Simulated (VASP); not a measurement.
# WSe₂: G0W0 on PBE, by k mesh

WSe₂, sheet, 3 atoms in the cell. PBE, GW; PAW potentials Se_GW, W_sv_GW (PBE set).

| k mesh | Quasiparticle gap on the mesh (eV) | Gap of the starting point on the mesh (eV) | Quasiparticle gap at the zone centre (eV) | Starting gap at the zone centre (eV) | Correction of the gap between the band edges on the mesh (eV) | Time (s) |
|---|---|---|---|---|---|---|
| 3 × 3 × 1 | 2.10 | 1.51 | 3.80 | 3.19 | 0.59 | 32 |
| 9 × 9 × 1 | 2.16 | 1.53 | 3.91 | 3.19 | 0.63 | 232 |
| 12 × 12 × 1 | 2.14 | 1.53 | 3.90 | 3.19 | 0.61 | 536 |

Limits: spin-orbit coupling is left out, which changes the gap somewhat with W; the sum over empty states is short: their number is 0.6 times that of the plane waves under the response cutoff; row 1: the gaps are those between levels on the 3 × 3 × 1 mesh, and the dielectric constant is that of this mesh, not the crystal's own; the mesh is coarse, so gaps may be off by 0.1 eV or more; the cell has 9 Å of vacuum and the Coulomb term isn't truncated, so periodic images screen the sheet, and a lone sheet's gap is wider.

## Input of the first row

INCAR.step1:
```
  PREC = Accurate
  ENCUT = 350
  ISMEAR = 0
  SIGMA = 0.05
  LASPH = T
  LREAL = F
  GGA = PE
  ALGO = Normal
  EDIFF = 1E-8
  NELM = 150
  LWAVE = T
  LCHARG = F
```

INCAR.step2, as INCAR.step1 but for:
```
- ALGO = Normal
- NELM = 150
+ ALGO = Exact
+ NELM = 1
+ ISTART = 1
+ NBANDS = 128
+ LOPTICS = T
```

INCAR.step3:
```
  PREC = Accurate
  ENCUT = 350
  ISMEAR = 0
  SIGMA = 0.05
  LASPH = T
  LREAL = F
  GGA = PE
  ALGO = EVGW0
  NBANDS = 128
  NBANDSGW = 17
  ENCUTGW = 80
  NOMEGA = 96
  PRECFOCK = Fast
  ISTART = 1
  LWAVE = F
  LCHARG = F
  NELMGW = 1
  OMEGAMAX = 20
```

KPOINTS:
```
k-points
0
Gamma
  3 3 1
```

POSCAR:
```
WSe2
1.0
    3.3276276689      0.0000000000      0.0000000000
   -1.6638138344     -2.8818100956      0.0000000000
    0.0000000000      0.0000000000    -12.3640059313
Se W
2 1
Direct
    0.0000000000      0.0000000000      0.3639597089
    0.0000000000      0.0000000000      0.6360402911
    0.6666666667      0.3333333333      0.5000000000
```

Commands (each step's output is kept before the next begins):
```
cat potpaw_PBE.64/Se_GW/POTCAR potpaw_PBE.64/W_sv_GW/POTCAR > POTCAR
cp INCAR.step1 INCAR
mpirun -np 4 vasp_std > vasp.out
cp INCAR.step2 INCAR
mpirun -np 4 vasp_std > vasp.out
cp INCAR.step3 INCAR
mpirun -np 4 vasp_std > vasp.out
```

Changes of the last row against the first:
```
(all steps)
+ KPAR = 4
(KPOINTS)
-  3 3 1
+  12 12 1
```

VASP 6.6.1 took 32 s on 4 cores (Intel Xeon Platinum 8259CL @ 2.50GHz (Skylake/Cascade Lake)), a shared host.
